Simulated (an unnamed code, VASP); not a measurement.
## Ti2CuS4: VASP beside the unnamed code

Wanted: the spread between two codes on one cell, functional and k mesh. The cell is taken from a series of runs on this material, whose earlier steps may have relaxed, scaled, displaced or heated it; both programs get it as it stands.

Program: the unnamed code. Level of theory: plane waves, with VASP 6.6.1 beside it; PBE. Results are calculated unless marked as measured.

## (1) The structure

Symmetry: Fd-3m, No. 227, cubic system. Conventional cell: a = 10.006 Å, b = 10.006 Å, c = 10.006 Å, α = 90.00°, β = 90.00°, γ = 90.00°. Nearest to Ti lie 6 S at 2.45 Å. Nearest to Cu lie 4 S at 2.26 Å. Nearest to S lie 1 Cu at 2.26 Å and 3 Ti at 2.45 Å. Farther neighbours and most contacts between anions are not listed.

Coordinates:

```
Ti Cu S
1.0
     0.00000    5.00295    5.00295
     5.00295    0.00000    5.00295
     5.00295    5.00295    0.00000
Ti Cu S
4 2 8
Direct
  0.12500 0.12500 0.12500
  0.62500 0.12500 0.12500
  0.12500 0.12500 0.62500
  0.12500 0.62500 0.12500
  0.75000 0.75000 0.75000
  0.50000 0.50000 0.50000
  0.88025 0.88025 0.88025
  0.89075 0.36975 0.36975
  0.88025 0.88025 0.35925
  0.36975 0.89075 0.36975
  0.35925 0.88025 0.88025
  0.36975 0.36975 0.36975
  0.88025 0.35925 0.88025
  0.36975 0.36975 0.89075
```

## (2) VASP: relaxation of cell and atoms, PBE

The relaxed volume is the usual yardstick between codes: in a stiff, nearly cubic crystal its relative difference is about their pressure difference at one cell divided by the bulk modulus.

Lines of VASP's logs that name or quote its potential files are left out.

Contents of INCAR:

```
SYSTEM = Ti2CuS4
PREC = Accurate
ENCUT = 600
EDIFF = 1E-07
NELM = 120
ISMEAR = 0
SIGMA = 0.1
LREAL = .FALSE.
ALGO = Normal
GGA = PE
NBANDS = 73
LASPH = .TRUE.
LORBIT = 11
LWAVE = .FALSE.
LCHARG = .FALSE.
ISIF = 3
IBRION = 2
NSW = 80
EDIFFG = -0.005
GGA_COMPAT = .FALSE.
NELMIN = 4
KPAR = 4
```

Contents of POSCAR:

```
Ti2CuS4
1.0
    0.0000000000      5.0029500000      5.0029500000
    5.0029500000      0.0000000000      5.0029500000
    5.0029500000      5.0029500000      0.0000000000
Ti Cu S
4 2 8
Direct
    0.1250000500      0.1250000500      0.1250000500
    0.6249998501      0.1250000500      0.1250000500
    0.1250000500      0.1250000500      0.6249998501
    0.1250000500      0.6249998501      0.1250000500
    0.7500000000      0.7500000000      0.7500000000
    0.5000000000      0.5000000000      0.5000000000
    0.8802499525      0.8802499525      0.8802499525
    0.8907498576      0.3697500475      0.3697500475
    0.8802499525      0.8802499525      0.3592501424
    0.3697500475      0.8907498576      0.3697500475
    0.3592501424      0.8802499525      0.8802499525
    0.3697500475      0.3697500475      0.3697500475
    0.8802499525      0.3592501424      0.8802499525
    0.3697500475      0.3697500475      0.8907498576
```

Contents of KPOINTS:

```
Automatic mesh
0
Gamma
6 6 6
0 0 0
```

PAW data sets: Ti_sv, Cu and S (PBE family, release 64).

Started as:

```console
mpirun -np 4 vasp_std
```

Numbers of over 12 decimals in the logs are rounded to 6 here.

The log of the run:

```text
[banner, memory and clock lines left out]
running    4 mpi-ranks, on    1 nodes
 distrk:  each k-point on    1 cores,    4 groups
 distr:  one band on    1 cores,    1 groups

 POSCAR found type information on POSCAR TiCuS
 POSCAR found :  3 types and      14 ions
 LDA part: xc-table for (Slater+PW92), standard interpolation
 POSCAR, INCAR and KPOINTS ok, starting setup
 FFT: planning ... GRIDC
 FFT: planning ... GRID_SOFT
 FFT: planning ... GRID
 WAVECAR not read
 entering main loop
       N       E                     dE             d eps       ncg     rms          rms(c)
DAV:   1     0.159979296559E+04    0.15998E+04   -0.57352E+04  2336   0.202E+03
DAV:   2     0.204216019669E+03   -0.13956E+04   -0.13544E+04  2352   0.574E+02
DAV:   3    -0.699418227022E+02   -0.27416E+03   -0.26226E+03  3594   0.223E+02
DAV:   4    -0.100846151422E+03   -0.30904E+02   -0.30602E+02  4048   0.761E+01
DAV:   5    -0.103063118881E+03   -0.22170E+01   -0.22097E+01  4024   0.170E+01    0.293E+01
DAV:   6    -0.903265828552E+02    0.12737E+02   -0.13891E+02  3768   0.102E+02    0.180E+01
DAV:   7    -0.876090845438E+02    0.27175E+01   -0.26637E+01  3503   0.817E+01    0.111E+01
DAV:   8    -0.881379512479E+02   -0.52887E+00   -0.66579E+00  3904   0.155E+01    0.354E+00
DAV:   9    -0.882196726621E+02   -0.81721E-01   -0.18510E+00  4016   0.146E+01    0.369E+00
DAV:  10    -0.881014850565E+02    0.11819E+00   -0.51150E-01  3735   0.101E+01    0.183E+00
DAV:  11    -0.881099490077E+02   -0.84640E-02   -0.89040E-02  3320   0.187E+00    0.530E-01
DAV:  12    -0.881097470415E+02    0.20197E-03   -0.70300E-03  3071   0.455E-01    0.302E-01
DAV:  13    -0.881098533199E+02   -0.10628E-03   -0.37579E-03  3832   0.830E-01    0.932E-02
DAV:  14    -0.881099121537E+02   -0.58834E-04   -0.65629E-04  2976   0.131E-01    0.467E-02
DAV:  15    -0.881099163255E+02   -0.41718E-05   -0.78355E-05  4232   0.678E-02    0.284E-02
DAV:  16    -0.881099174876E+02   -0.11622E-05   -0.10989E-05  3383   0.149E-02    0.187E-02
DAV:  17    -0.881099151288E+02    0.23588E-05   -0.70745E-06  3680   0.445E-02    0.742E-03
DAV:  18    -0.881099152647E+02   -0.13583E-06   -0.16852E-06  2912   0.713E-03    0.637E-03
DAV:  19    -0.881099156107E+02   -0.34608E-06   -0.23540E-07  1872   0.233E-03    0.208E-03
DAV:  20    -0.881099155952E+02    0.15547E-07   -0.64885E-08  1600   0.195E-03
   1 F= -.88109916E+02 E0= -.88086683E+02  d E =-.881099E+02
[...]
2 F= -.88112292E+02 E0= -.88088742E+02  d E =-.237687E-02
[...]
3 F= -.88114264E+02 E0= -.88090842E+02  d E =-.434801E-02
[...]
4 F= -.88114494E+02 E0= -.88091090E+02  d E =-.230038E-03
 trial-energy change:   -0.000230  1 .order   -0.000233   -0.000361   -0.000105
 step:   1.3323(harm=  1.2954)  dis= 0.00107  next Energy=   -88.114517 (dE=-0.253E-03)
 bond charge predicted
       N       E                     dE             d eps       ncg     rms          rms(c)
DAV:   1    -0.881146907980E+02   -0.19717E-03   -0.71029E-03  3177   0.629E-01    0.117E-01
DAV:   2    -0.881145824622E+02    0.10834E-03   -0.21510E-03  3516   0.727E-01    0.626E-02
DAV:   3    -0.881145345037E+02    0.47959E-04   -0.63219E-04  3567   0.485E-01    0.440E-02
DAV:   4    -0.881145111377E+02    0.23366E-04   -0.10393E-04  3725   0.128E-01    0.170E-02
DAV:   5    -0.881145087503E+02    0.23874E-05   -0.22091E-05  3333   0.218E-02    0.928E-03
DAV:   6    -0.881145110264E+02   -0.22761E-05   -0.58084E-06  3653   0.107E-02    0.512E-03
DAV:   7    -0.881145114770E+02   -0.45059E-06   -0.67554E-07  2929   0.426E-03    0.387E-03
DAV:   8    -0.881145125257E+02   -0.10488E-05   -0.45053E-07  2488   0.522E-03    0.109E-03
DAV:   9    -0.881145128595E+02   -0.33372E-06   -0.35828E-07  2210   0.203E-03    0.420E-04
DAV:  10    -0.881145128743E+02   -0.14797E-07   -0.50674E-08  1592   0.163E-03
   5 F= -.88114513E+02 E0= -.88091117E+02  d E =-.249268E-03
 curvature:  -0.66 expect dE=-0.403E-06 dE for cont linesearch -0.301E-06
 trial: gam= 0.00000 g(F)=  0.607E-06 g(S)=  0.186E-08 ort =-0.136E-04 (trialstep = 0.100E+01)
 search vector abs. value=  0.609E-06
 reached required accuracy - stopping structural energy minimisation
```

Parts of OUTCAR (step 2):

```text
ion  position               nearest neighbor table
   1  0.125  0.125  0.125-   8 2.45  10 2.45  14 2.45  11 2.45  13 2.45   9 2.45
   2  0.625  0.125  0.125-  10 2.45  14 2.45  12 2.45  13 2.45   9 2.45   7 2.45
   3  0.125  0.125  0.625-   8 2.45  10 2.45  12 2.45  11 2.45  13 2.45   7 2.45
   4  0.125  0.625  0.125-   8 2.45  14 2.45  12 2.45   9 2.45  11 2.45   7 2.45
   5  0.750  0.750  0.750-   7 2.26   9 2.26  11 2.26  13 2.26
   6  0.500  0.500  0.500-  12 2.26  10 2.26   8 2.26  14 2.26
   7  0.880  0.880  0.880-   5 2.26   3 2.45   4 2.45   2 2.45
   8  0.891  0.370  0.370-   6 2.26   4 2.45   3 2.45   1 2.45
   9  0.880  0.880  0.359-   5 2.26   4 2.45   2 2.45   1 2.45
  10  0.370  0.891  0.370-   6 2.26   3 2.45   2 2.45   1 2.45
  11  0.359  0.880  0.880-   5 2.26   4 2.45   3 2.45   1 2.45
  12  0.370  0.370  0.370-   6 2.26   3 2.45   4 2.45   2 2.45
  13  0.880  0.359  0.880-   5 2.26   3 2.45   2 2.45   1 2.45
  14  0.370  0.370  0.891-   6 2.26   4 2.45   2 2.45   1 2.45

  LATTYP: Found a face centered cubic cell.
 ALAT       =    10.0059000000

 Subroutine GETGRP returns: Found 48 space group operations
 (whereof 24 operations were pure point group operations)

The static configuration has the point symmetry T_d .
 The point group associated with its full space group is O_h .

 Found     16 irreducible k-points:

   k-points           NKPTS =     16   k-points in BZ     NKDIM =     16   number of bands    NBANDS=     73

   dimension x,y,z NGX =    60 NGY =   60 NGZ =   60
   dimension x,y,z NGXF=   120 NGYF=  120 NGZF=  120

   ENCUT  =  600.0 eV  44.10 Ry    6.64 a.u.  14.13 14.13 14.13*2*pi/ulx,y,z

   NELECT =     118.0000    total number of electrons

 k-points in reciprocal lattice and weights: Automatic mesh
   0.00000000  0.00000000  0.00000000       0.005
   0.16666667  0.00000000  0.00000000       0.037
   0.33333333  0.00000000  0.00000000       0.037
   0.50000000  0.00000000  0.00000000       0.019
   0.16666667  0.16666667  0.00000000       0.028
   0.33333333  0.16666667  0.00000000       0.111
   0.50000000  0.16666667  0.00000000       0.111
  -0.33333333  0.16666667  0.00000000       0.111
  -0.16666667  0.16666667  0.00000000       0.056
[...]
-0.33333333  0.33333333  0.16666667       0.111
  -0.33333333  0.50000000  0.16666667       0.056

 average (electrostatic) potential at core
       1 -75.6935       2 -75.6935       3 -75.6935       4 -75.6935       5 -64.8668
       6 -64.8668       7 -85.4911       8 -85.4911       9 -85.4911      10 -85.4911
      11 -85.4911      12 -85.4911      13 -85.4911      14 -85.4911

 E-fermi :   6.3403

 k-point     1 :       0.0000    0.0000    0.0000
  band No.  band energies     occupation
    ...
     57       5.7720      2.00000
     58       5.7720      2.00000
     59       5.9955      2.00000
     60       5.9955      2.00000
     61       5.9955      2.00000
     62       6.5979      0.00027
     63       6.5979      0.00027
     64       6.5979      0.00027
     65       7.3963      0.00000
     66       7.3963      0.00000
    ...

 k-point     2 :       0.1667    0.0000    0.0000
  band No.  band energies     occupation
    ...
     57       5.7439      2.00000
     58       5.7439      2.00000
     59       5.8388      2.00000
     60       6.0399      1.99998
     61       6.0399      1.99998
     62       6.7346      0.00000
     63       6.7346      0.00000
     64       6.8543      0.00000
     65       7.3690      0.00000
     66       7.3690      0.00000
    ...

 k-point     3 :       0.3333    0.0000    0.0000
  band No.  band energies     occupation
    ...
     57       5.5090      2.00000
     58       5.5090      2.00000
     59       6.2622      1.73090
     60       6.2622      1.73090
     61       6.2624      1.72945
     62       6.9412      0.00000
     63       6.9458      0.00000
     64       6.9458      0.00000
     65       7.2900      0.00000
     66       7.2900      0.00000
    ...

  Total       -0.0004243     -0.0004243     -0.0004243      0.0000000      0.0000000      0.0000000
  in kB       -0.0027021     -0.0027021     -0.0027021      0.0000000      0.0000000      0.0000000
  external PRESSURE =      -0.0027021 kB  Pullay stress =       0.0000000 kB

  energy-cutoff  :      600.00
  volume of cell :      251.61
      direct lattice vectors                 reciprocal lattice vectors
    -0.000000000  5.010714046  5.010714046    -0.099786177  0.099786177  0.099786177
     5.010714046 -0.000000000  5.010714046     0.099786177 -0.099786177  0.099786177
     5.010714046  5.010714046  0.000000000     0.099786177  0.099786177 -0.099786177

 POSITION                                       TOTAL-FORCE (eV/Angst)
 -----------------------------------------------------------------------------------
      1.25268      1.25268      1.25268         0.000000     -0.000000      0.000000
      1.25268      3.75804      3.75804         0.000000     -0.000000     -0.000000
      3.75804      3.75804      1.25268        -0.000000     -0.000000     -0.000000
      3.75804      1.25268      3.75804        -0.000000      0.000000      0.000000
      7.51607      7.51607      7.51607         0.000000     -0.000000     -0.000000
      5.01071      5.01071      5.01071         0.000000     -0.000000     -0.000000
      8.81837      8.81837      8.81837         0.000724      0.000724      0.000724
      3.70842      6.31301      6.31301        -0.000724      0.000724      0.000724
      6.21377      6.21377      8.81837        -0.000724     -0.000724      0.000724
      6.31301      3.70842      6.31301         0.000724     -0.000724      0.000724
      8.81837      6.21377      6.21377         0.000724     -0.000724     -0.000724
      3.70842      3.70842      3.70842        -0.000724     -0.000724     -0.000724
      6.21377      8.81837      6.21377        -0.000724      0.000724     -0.000724
      6.31301      6.31301      3.70842         0.000724      0.000724     -0.000724
 -----------------------------------------------------------------------------------
    total drift:                               -0.000002     -0.000002     -0.000002

  FREE ENERGIE OF THE ION-ELECTRON SYSTEM (eV)
  ---------------------------------------------------
  free  energy   TOTEN  =       -88.1145128743 eV

  energy  without entropy=      -88.0677201550  energy(sigma->0) =      -88.09111651

 reached required accuracy - stopping structural energy minimisation

 total charge
# of ion       s       p       d       tot
------------------------------------------
    1        2.177   6.161   1.814  10.152
    2        2.177   6.161   1.814  10.152
    3        2.177   6.161   1.814  10.152
    4        2.177   6.161   1.814  10.152
    5        0.399   0.393   9.224  10.016
    6        0.399   0.393   9.224  10.016
    7        1.328   2.425   0.000   3.754
    8        1.328   2.425   0.000   3.754
    9        1.328   2.425   0.000   3.754
   10        1.328   2.425   0.000   3.754
   11        1.328   2.425   0.000   3.754
   12        1.328   2.425   0.000   3.754
   13        1.328   2.425   0.000   3.754
   14        1.328   2.425   0.000   3.754
--------------------------------------------------
tot         20.133  44.832  25.704  90.669

[... 3 further parts left out ...]
```

This run has no spin polarisation, so a moment on Ti and Cu, if there is one, isn't seen. The run keeps the 48 symmetry operations of its start, so it cannot find a distortion of lower symmetry.

[end of part 1 of 2]

[Lines on the potential files, build, host, timing and source positions are cut from VASP's logs without a mark.]

[Logs are printed without paths, hosts, clocks, repeated set-up lines and the standing remarks that a program may print on its own settings, such as how far it seeks lower states.]

[Hosts, paths, dates, database ids (printed as entryN), source tags and the programs' standing remarks are cut or masked in the printed files.]

[VASP runs that did not converge can be left out without a line of their own.]
